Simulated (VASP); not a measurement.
YPb3: single point with PBEsol

YPb3:

```
Y Pb
1.0
     4.75782    0.00000    0.00000
     0.00000    4.75782    0.00000
     0.00000    0.00000    4.75782
Y Pb
1 3
Direct
  0.00000 0.00000 0.00000
  0.00000 0.50000 0.50000
  0.50000 0.00000 0.50000
  0.50000 0.50000 0.00000
```

```
Program                : VASP 6.6.1
Task                   : single point
Functional             : PBEsol
Potentials or basis    : VASP PAW PBE potentials, release 64 (Y_sv, Pb_d)
Cutoff                 : 520 eV
k mesh                 : 8 × 8 × 8
Occupations            : fermi-dirac, width 0.08 eV
Spin                   : no spin polarisation
Dipole correction      : no
Further INCAR settings : ALGO = Normal; EDIFF = 1e-06; NBANDS = 34
```

```yaml
Pressure: 1.8 GPa
Band_gap_on_the_k_mesh: zero (an odd number of electrons rules out a gap without spin polarisation)
```

Levels at points of the mesh, in eV from the Fermi level:
```csv
k point,band 24,band 25,band 26,band 27,band 28,band 29
"(0.00, 0.00, 0.00)",-2.98,-2.98,1.42,1.42,1.42,1.47
"(0.50, 0.00, 0.00)",-2.57,-1.80,-0.74,-0.05,-0.05,0.95
"(0.50, 0.50, 0.00)",-1.37,-1.37,-1.11,0.30,0.30,0.37
"(0.50, 0.50, 0.50)",-3.61,-3.61,-3.61,0.97,2.23,2.23
```

It took 3.4 min on 1 thread of Oxide Virtual Turin-like Processor, on a shared host, peak memory 0.25 GiB.

Caveat: the PAW data sets were made with another functional, which shifts forces and pressure a little; spin-orbit coupling is left out, which moves the levels of the heavy elements.
